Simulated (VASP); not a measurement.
# CsAuBr3: the band gap up a ladder of functionals, part 4 of 5

Aim: the band gap of CsAuBr3 at many levels of theory on one cell, with the cost of each. The start is a computed cell from the Materials Project.

VASP 6.6.1, plane waves and PAW; the level of theory is named at each step.

So far, least gap on mesh and path (eV): step 2 (bands, level LDA, k 3×3×3) 0.626; step 3 (bands, level r2SCAN, k 3×3×3) 0.679; step 5 (bands, level BLYP, k 3×3×3) 0.619.

## (7) Bands with HSE06, k 3×3×3

This step: HSE06; plane waves and PAW (Cs_sv, Au, Br) (VASP 6.6.1).

HSE06 mixes in a quarter of exact exchange at short range, at far higher cost; in semiconductors this cures much of the gap error, while metals seldom gain.

The input, INCAR:

```
SYSTEM = CsAuBr3
PREC = Accurate
ENCUT = 400
EDIFF = 1E-06
NELM = 100
ISMEAR = 0
SIGMA = 0.02
LREAL = .FALSE.
ALGO = Normal
LHFCALC = .TRUE.
AEXX = 0.25
GGA = PE
HFSCREEN = 0.2
LASPH = .TRUE.
NBANDS = 51
PRECFOCK = Fast
LORBIT = 11
LWAVE = .FALSE.
LCHARG = .FALSE.
KPAR = 2
```

The input, POSCAR:

```
CsAuBr3
1.0
   -3.9050657301      3.9050657301      5.7306000995
    3.9050657301     -3.9050657301      5.7306000995
    3.9050657301      3.9050657301     -5.7306000995
Cs Au Br
2 2 6
Direct
    0.2500000000      0.7500000000      0.5000000000
    0.7500000000      0.2500000000      0.5000000000
    0.0000000000      0.0000000000      0.0000000000
    0.5000000000      0.5000000000      0.0000000000
    0.2869080200      0.2869080200      0.0000000000
    0.2254450000      0.7745550000      0.0000000000
    0.7130919800      0.7130919800      0.0000000000
    0.2254450000      0.2254450000      0.4508900000
    0.7745550000      0.2254450000      0.0000000000
    0.7745550000      0.7745550000      0.5491100000
```

The input, KPOINTS:

```
Automatic mesh
0
Gamma
3 3 3
0 0 0
```

The input, KPOINTS_OPT:

```
Line mode
6
Line-mode
Reciprocal
  0.00000000   0.00000000   0.00000000 GAMMA
  0.00000000   0.00000000   0.50000000 X

  0.00000000   0.00000000   0.50000000 X
 -0.23218090   0.23218090   0.50000000 Y

 -0.23218090   0.23218090   0.50000000 Y
 -0.36609045   0.36609045   0.36609045 S

 -0.36609045   0.36609045   0.36609045 S
  0.00000000   0.00000000   0.00000000 GAMMA

  0.00000000   0.00000000   0.00000000 GAMMA
  0.50000000   0.50000000  -0.50000000 Z

  0.50000000   0.50000000  -0.50000000 Z
  0.36609045   0.63390955  -0.36609045 S1

  0.36609045   0.63390955  -0.36609045 S1
  0.00000000   0.50000000   0.00000000 N

  0.00000000   0.50000000   0.00000000 N
  0.25000000   0.25000000   0.25000000 P

  0.25000000   0.25000000   0.25000000 P
  0.50000000   0.50000000  -0.23218090 Y1

  0.50000000   0.50000000  -0.23218090 Y1
  0.50000000   0.50000000  -0.50000000 Z

  0.00000000   0.00000000   0.50000000 X
  0.25000000   0.25000000   0.25000000 P
```

PAW data sets: Cs_sv, Au and Br (PBE family, release 64).

The WAVECAR or CHGCAR of an earlier step is read.

Launch:

```bash
mpirun -np 8 vasp_std
```

What it wrote:

```text
[banner, memory and clock lines left out]
running    8 mpi-ranks, on    1 nodes
[...]
|                                                                             |
|           W    W    AA    RRRRR   N    N  II  N    N   GGGG   !!!           |
|           W    W   A  A   R    R  NN   N  II  NN   N  G    G  !!!           |
|           W    W  A    A  R    R  N N  N  II  N N  N  G       !!!           |
|           W WW W  AAAAAA  RRRRR   N  N N  II  N  N N  G  GGG   !            |
|           WW  WW  A    A  R   R   N   NN  II  N   NN  G    G                |
|           W    W  A    A  R    R  N    N  II  N    N   GGGG   !!!           |
|                                                                             |
|     For optimal performance we recommend to set                             |
|       NCORE = 2 up to number-of-cores-per-socket                            |
|     NCORE specifies how many cores store one orbital (NPAR=cpu/NCORE).      |
|     This setting can greatly improve the performance of VASP for DFT.       |
[...]
1 F= -.32209593E+02 E0= -.32209593E+02  d E =-.254540E-18
 Start KPOINTS_OPT (optional k-point list driver)
k-point batch [1-6\66]
       N       E                     dE             ncg
DAV:   1     0.663759860830E+03   -0.36590E+04      624
DAV:   2    -0.263821303116E+04   -0.33020E+04      752
DAV:   3    -0.307588320459E+04   -0.43767E+03      676
DAV:   4    -0.308770626866E+04   -0.11823E+02      736
DAV:   5    -0.308790539889E+04   -0.19913E+00      728
DAV:   6    -0.308790991277E+04   -0.45139E-02      708
DAV:   7    -0.308791004045E+04   -0.12767E-03      712
DAV:   8    -0.308791004563E+04   -0.51824E-05      536
DAV:   9    -0.308791004586E+04   -0.22951E-06      452
[...]
k-point batch [61-66\66]
       N       E                     dE             ncg
DAV:   1     0.597106275966E+03   -0.76397E+04      624
DAV:   2    -0.268169084296E+04   -0.32788E+04      760
DAV:   3    -0.309146510029E+04   -0.40977E+03      692
DAV:   4    -0.310199129535E+04   -0.10526E+02      744
DAV:   5    -0.310216158054E+04   -0.17029E+00      728
DAV:   6    -0.310216494559E+04   -0.33650E-02      720
DAV:   7    -0.310216503254E+04   -0.86954E-04      708
DAV:   8    -0.310216503547E+04   -0.29314E-05      532
DAV:   9    -0.310216503561E+04   -0.13939E-06      460
```

Run time: 52 min. Hardware: 8 MPI ranks of Intel Xeon 6975P-C (Granite Rapids), shared host; peak memory 4 GiB; 6.5 h of CPU time.

Parts of OUTCAR (step 7):

```text
 POSITION                                       TOTAL-FORCE (eV/Angst)
 -----------------------------------------------------------------------------------
      3.90507      0.00000      2.86530        -0.000000      0.000000     -0.000000
      0.00000      3.90507      2.86530        -0.000000      0.000000     -0.000000
      0.00000      0.00000      0.00000        -0.000000      0.000000     -0.000000
      0.00000      0.00000      5.73060        -0.000000      0.000000     -0.000000
      0.00000      0.00000      3.28831        -0.000000      0.000000      0.140486
      2.14431     -2.14431      5.73060         0.197785     -0.197785     -0.000000
      0.00000      0.00000      8.17289        -0.000000      0.000000     -0.140486
      1.76076      1.76076      0.00000        -0.197785     -0.197785     -0.000000
     -2.14431      2.14431      5.73060        -0.197785      0.197785     -0.000000
      2.14431      2.14431      5.73060         0.197785      0.197785      0.000000
 -----------------------------------------------------------------------------------
    total drift:                               -0.000001     -0.000003     -0.000001

  FREE ENERGIE OF THE ION-ELECTRON SYSTEM (eV)
  ---------------------------------------------------
  free  energy   TOTEN  =       -32.2095927679 eV

  energy  without entropy=      -32.2095927679  energy(sigma->0) =      -32.20959277

[... 1 part as in an earlier step ...]

[... 2 further parts left out ...]
[key lines of the parts left out:]
E-fermi :   0.1242
```

The k-mesh is coarse for exact exchange; levels may shift by about 0.1 eV on a finer one.

The electronic bands at the labelled points (eV, zero at the valence-band top; v1 is the highest filled band, c1 the lowest empty one):

```
          point     v4     v3     v2     v1    c1    c2    c3    c4
              Γ  -1.08  -0.89  -0.89  -0.64  2.01  3.54  5.27  5.77
0.40 of the way  -1.22  -1.00  -0.91  -0.27  1.61  3.77  5.64  6.05
              X  -1.52  -1.32  -1.15  -0.93  2.10  5.27  6.59  6.64
0.40 of the way  -1.31  -1.27  -1.14  -0.95  1.96  5.30  6.20  6.67
              Y  -1.27  -1.11  -1.02  -0.54  1.50  5.48  5.55  7.02
0.60 of the way  -1.23  -1.09  -1.04  -0.55  1.48  5.29  5.51  6.82
              S  -1.22  -1.09  -1.03  -0.63  1.51  5.23  5.47  6.74
0.60 of the way  -1.21  -0.99  -0.93  -0.10  1.42  3.72  5.61  5.97
              Γ  -1.08  -0.89  -0.89  -0.64  2.01  3.54  5.27  5.77
0.40 of the way  -1.09  -1.00  -1.00  -0.83  2.01  3.68  5.49  6.15
              Z  -1.49  -1.10  -1.05  -1.05  2.00  5.15  6.44  6.75
0.40 of the way  -1.20  -1.12  -1.06  -1.05  1.91  5.17  6.30  6.50
             S1  -1.22  -1.09  -1.03  -0.63  1.51  5.23  5.47  6.74
0.40 of the way  -1.22  -1.13  -1.01  -0.33  1.26  4.90  5.04  6.68
              N  -1.20  -1.15  -0.96  -0.12  1.07  4.54  4.61  6.43
0.40 of the way  -1.29  -1.19  -1.04  -0.72  1.51  4.72  4.98  6.64
              P  -1.44  -1.32  -1.12  -1.12  1.95  5.16  5.89  7.11
0.60 of the way  -1.31  -1.15  -1.05  -0.97  1.78  5.29  5.61  6.80
             Y1  -1.27  -1.11  -1.02  -0.54  1.50  5.48  5.55  7.02
0.60 of the way  -1.14  -1.06  -1.05  -1.01  1.82  5.20  6.16  6.56
              Z  -1.49  -1.10  -1.05  -1.05  2.00  5.15  6.44  6.75
      jump to X  -1.52  -1.32  -1.15  -0.93  2.10  5.27  6.59  6.64
0.40 of the way  -1.49  -1.32  -1.16  -0.97  2.05  5.24  6.19  6.69
              P  -1.44  -1.32  -1.12  -1.12  1.95  5.16  5.89  7.11
```

Of the projections kept (Cs, Au, Br), the largest for each band there; the rest of the weight can lie on other orbitals:

```
point       v4       v3       v2       v1       c1       c2       c3       c4
    Γ  Br 1.00  Br 0.81  Br 0.81  Au 0.75  Br 0.55  Au 0.52  Br 0.52  Au 0.41
    X  Br 0.75  Br 0.79  Br 0.61  Br 0.83  Br 0.54  Au 0.53  Br 0.51  Au 0.56
    Y  Br 0.92  Br 0.62  Br 0.73  Au 0.53  Br 0.54  Au 0.55  Au 0.55  Br 0.45
    S  Br 1.00  Br 0.64  Br 0.67  Au 0.57  Br 0.55  Au 0.57  Au 0.56  Br 0.50
    Γ  Br 1.00  Br 0.81  Br 0.81  Au 0.75  Br 0.55  Au 0.52  Br 0.52  Au 0.41
    Z  Au 0.83  Br 1.00  Br 0.64  Br 0.64  Br 0.55  Au 0.55  Br 0.47  Au 0.55
```

The gap is 1.07 eV, indirect. The direct gap lies only 0.027 eV higher. Against LDA that is +0.44 eV; this run took 31 times the core time, on fewer points of the path.

## (8) Bands with LDA + SOC

This step: LDA, spin-orbit coupling; plane waves and PAW (Cs_sv, Au, Br) (VASP 6.6.1).

Spin-orbit coupling needs spinors and the noncollinear program, where each band holds one electron.

The input, INCAR:

```
SYSTEM = CsAuBr3
PREC = Accurate
ENCUT = 400
EDIFF = 1E-06
NELM = 100
ISMEAR = 0
SIGMA = 0.02
LREAL = .FALSE.
ALGO = Normal
GGA = CA
LNONCOLLINEAR = .TRUE.
MAGMOM = 0 0 0 0 0 0 0 0 0 0 0 0 0 0 0 0 0 0 0 0 0 0 0 0 0 0 0 0 0 0
NBANDS = 102
GGA_COMPAT = .FALSE.
LASPH = .TRUE.
LSORBIT = .TRUE.
LMAXMIX = 4
LORBIT = 11
LWAVE = .FALSE.
LCHARG = .FALSE.
KPAR = 2
NCORE = 4
```

POSCAR is that of step 7.

KPOINTS is that of step 7.

KPOINTS_OPT: that of step 7 with these lines changed.

```diff
@@ -1,3 +1,3 @@
 Line mode
-6
+12
 Line-mode
```

Launch:

```bash
mpirun -np 8 vasp_ncl
```

What it wrote:

```text
[... set-up lines as in an earlier step ...]
 entering main loop
       N       E                     dE             d eps       ncg     rms          rms(c)
DAV:   1     0.509934640341E+03    0.50993E+03   -0.29857E+04  1224   0.111E+03
DAV:   2     0.111378031385E+02   -0.49880E+03   -0.48246E+03  1536   0.228E+02
DAV:   3    -0.356743672904E+02   -0.46812E+02   -0.46451E+02  1424   0.771E+01
DAV:   4    -0.365793345535E+02   -0.90497E+00   -0.90147E+00  1480   0.116E+01
[...]
DAV:  12    -0.336443395286E+02    0.24605E-04   -0.23947E-04  1376   0.665E-02    0.343E-02
DAV:  13    -0.336443419570E+02   -0.24284E-05   -0.15480E-05  1384   0.171E-02    0.167E-02
DAV:  14    -0.336443419804E+02   -0.23471E-07   -0.36572E-06  1312   0.901E-03
   1 F= -.33644342E+02 E0= -.33644342E+02  d E =-.441752E-24  mag=     0.0000    -0.0000    -0.0000
 Start KPOINTS_OPT (optional k-point list driver)
k-point batch [1-6\132]
       N       E                     dE             ncg
DAV:   1     0.667903368417E+03   -0.79513E+02     1224
DAV:   2    -0.231753828715E+04   -0.29854E+04     1538
DAV:   3    -0.260712263191E+04   -0.28958E+03     1408
DAV:   4    -0.261232569607E+04   -0.52031E+01     1416
DAV:   5    -0.261244421104E+04   -0.11851E+00     1424
DAV:   6    -0.261244848891E+04   -0.42779E-02     1480
DAV:   7    -0.261244859445E+04   -0.10554E-03     1482
DAV:   8    -0.261244859804E+04   -0.35845E-05     1320
DAV:   9    -0.261244859823E+04   -0.19595E-06      902
[...]
k-point batch [127-132\132]
       N       E                     dE             ncg
DAV:   1     0.650904641198E+03   -0.71629E+04     1224
DAV:   2    -0.237119919079E+04   -0.30221E+04     1548
DAV:   3    -0.263166710208E+04   -0.26047E+03     1440
DAV:   4    -0.263612450948E+04   -0.44574E+01     1480
DAV:   5    -0.263621819066E+04   -0.93681E-01     1456
DAV:   6    -0.263622172028E+04   -0.35296E-02     1488
DAV:   7    -0.263622187201E+04   -0.15173E-03     1456
DAV:   8    -0.263622187983E+04   -0.78243E-05     1312
DAV:   9    -0.263622188028E+04   -0.44604E-06     1056
```

The job ended after 8.6 min (8 MPI ranks; peak memory 3.4 GiB; 64 min of CPU time).

OUTCAR, selected parts (step 8):

```text
  Total       -5.3012814     -5.3012814     -5.2325989      0.0000000      0.0000000      0.0000000
  in kB      -24.2982307    -24.2982307    -23.9834267      0.0000000      0.0000000      0.0000000
  external PRESSURE =     -24.1932960 kB  Pullay stress =       0.0000000 kB

 POSITION                                       TOTAL-FORCE (eV/Angst)
 -----------------------------------------------------------------------------------
      3.90507      0.00000      2.86530        -0.000000      0.000000      0.000000
      0.00000      3.90507      2.86530         0.000000      0.000000      0.000000
      0.00000      0.00000      0.00000         0.000000      0.000000      0.000000
      0.00000      0.00000      5.73060         0.000000      0.000000      0.000000
      0.00000      0.00000      3.28831         0.000000      0.000000      0.274475
      2.14431     -2.14431      5.73060         0.038082     -0.038082      0.000000
      0.00000      0.00000      8.17289        -0.000000      0.000000     -0.274475
      1.76076      1.76076      0.00000        -0.038082     -0.038082      0.000000
     -2.14431      2.14431      5.73060        -0.038082      0.038082      0.000000
      2.14431      2.14431      5.73060         0.038082      0.038082      0.000000
 -----------------------------------------------------------------------------------
    total drift:                                0.000000     -0.000000     -0.000000

  FREE ENERGIE OF THE ION-ELECTRON SYSTEM (eV)
  ---------------------------------------------------
  free  energy   TOTEN  =       -33.6443419804 eV

  energy  without entropy=      -33.6443419804  energy(sigma->0) =      -33.64434198

 magnetization (x)
# of ion       s       p       d       tot
------------------------------------------
    1       -0.000   0.000   0.000   0.000
    2       -0.000   0.000   0.000  -0.000
    3       -0.000  -0.000  -0.000  -0.000
    4        0.000   0.000  -0.000  -0.000
    5       -0.000  -0.000   0.000  -0.000
    6        0.000   0.000   0.000   0.000
    7       -0.000  -0.000   0.000  -0.000
    8       -0.000  -0.000   0.000  -0.000
    9        0.000   0.000   0.000   0.000
   10       -0.000  -0.000   0.000  -0.000
--------------------------------------------------
tot         -0.000  -0.000   0.000  -0.000

 magnetization (y)
# of ion       s       p       d       tot
------------------------------------------
    1        0.000   0.000   0.000   0.000
    2        0.000   0.000   0.000   0.000
    3        0.000   0.000   0.000   0.000
    4        0.000   0.000   0.000   0.000
    5        0.000   0.000  -0.000   0.000
    6       -0.000  -0.000   0.000  -0.000
    7        0.000   0.000  -0.000   0.000
    8        0.000   0.000  -0.000   0.000
    9       -0.000  -0.000   0.000  -0.000
   10        0.000   0.000  -0.000   0.000
--------------------------------------------------
tot          0.000   0.000  -0.000   0.000

 magnetization (z)
# of ion       s       p       d       tot
------------------------------------------
    1        0.000   0.000   0.000   0.000
    2        0.000   0.000   0.000   0.000
    3        0.000  -0.000   0.000  -0.000
    4        0.000   0.000   0.000   0.000
    5        0.000   0.000   0.000   0.000
    6        0.000   0.000  -0.000   0.000
    7        0.000   0.000   0.000   0.000
    8        0.000   0.000  -0.000  -0.000
    9        0.000   0.000   0.000   0.000
   10        0.000   0.000  -0.000  -0.000
--------------------------------------------------
tot          0.000   0.000  -0.000   0.000

[... 1 part as in an earlier step ...]

[... 2 further parts left out ...]
[key lines of the parts left out:]
E-fermi :   0.4332
```

The electronic bands at the labelled points (eV, zero at the valence-band top; v1 is the highest filled band, c1 the lowest empty one):

```
          point     v4     v3     v2     v1    c1    c2    c3    c4
              Γ  -0.54  -0.54  -0.39  -0.39  1.51  1.51  2.50  2.50
0.45 of the way  -0.47  -0.47  -0.26  -0.26  1.13  1.13  2.76  2.76
              X  -0.69  -0.69  -0.47  -0.47  1.59  1.59  4.04  4.04
0.45 of the way  -0.71  -0.71  -0.48  -0.48  1.42  1.42  4.08  4.08
              Y  -0.53  -0.53  -0.38  -0.38  1.00  1.00  4.23  4.23
0.55 of the way  -0.52  -0.52  -0.39  -0.39  0.98  0.98  4.07  4.07
              S  -0.54  -0.54  -0.46  -0.46  1.03  1.03  4.02  4.02
0.55 of the way  -0.44  -0.44  -0.06  -0.06  0.83  0.83  2.68  2.68
              Γ  -0.54  -0.54  -0.39  -0.39  1.51  1.51  2.50  2.50
0.45 of the way  -0.58  -0.58  -0.48  -0.48  1.51  1.51  2.63  2.63
              Z  -0.62  -0.62  -0.46  -0.46  1.50  1.50  3.91  3.91
0.45 of the way  -0.64  -0.64  -0.47  -0.47  1.38  1.38  3.94  3.94
             S1  -0.54  -0.54  -0.46  -0.46  1.03  1.03  4.02  4.02
0.45 of the way  -0.50  -0.50  -0.25  -0.25  0.76  0.76  3.65  3.65
              N  -0.51  -0.51  -0.09  -0.09  0.60  0.60  3.30  3.30
0.45 of the way  -0.70  -0.70  -0.54  -0.54  1.10  1.10  3.52  3.52
              P  -0.72  -0.72  -0.59  -0.59  1.41  1.41  3.90  3.90
0.55 of the way  -0.72  -0.72  -0.52  -0.52  1.32  1.32  4.00  4.00
             Y1  -0.53  -0.53  -0.38  -0.38  1.00  1.00  4.23  4.23
0.55 of the way  -0.66  -0.66  -0.47  -0.47  1.27  1.27  3.97  3.97
              Z  -0.62  -0.62  -0.46  -0.46  1.50  1.50  3.91  3.91
      jump to X  -0.69  -0.69  -0.47  -0.47  1.59  1.59  4.04  4.04
0.45 of the way  -0.71  -0.71  -0.52  -0.52  1.52  1.52  3.99  3.99
              P  -0.72  -0.72  -0.59  -0.59  1.41  1.41  3.90  3.90
```

Of the projections kept (Cs, Au, Br), the largest for each band there; the rest of the weight can lie on other orbitals:

```
point       v4       v3       v2       v1       c1       c2       c3       c4
    Γ  Br 0.94  Br 0.94  Br 0.75  Br 0.75  Br 0.54  Br 0.54  Au 0.50  Au 0.50
    X  Br 0.68  Br 0.68  Br 0.69  Br 0.69  Br 0.52  Br 0.52  Au 0.51  Au 0.51
    Y  Br 0.55  Br 0.55  Au 0.54  Au 0.54  Br 0.53  Br 0.53  Au 0.53  Au 0.53
    S  Au 0.54  Au 0.54  Br 0.53  Br 0.53  Br 0.54  Br 0.54  Au 0.54  Au 0.54
    Γ  Br 0.94  Br 0.94  Br 0.75  Br 0.75  Br 0.54  Br 0.54  Au 0.50  Au 0.50
    Z  Br 0.97  Br 0.97  Br 0.55  Br 0.55  Br 0.54  Br 0.54  Au 0.52  Au 0.52
```

The gap is 0.60 eV, indirect. The direct gap lies only 0.010 eV higher. Against LDA that is -0.03 eV; this run took 5.1 times the core time.

[end of part 4 of 5]

[Lines on the potential files, build, host, timing and source positions are cut from VASP's logs without a mark.]

[Logs are printed without paths, hosts, clocks, repeated set-up lines and the standing remarks that a program may print on its own settings, such as how far it seeks lower states.]

[Hosts, paths, dates, database ids (printed as entryN), source tags and the programs' standing remarks are cut or masked in the printed files.]

[A measured line is paired with the nearest computed mode of its activity, which favours agreement.]

[In band tables of VASP the shares of atoms and orbitals are scaled to a sum of 1 inside the atoms' spheres.]
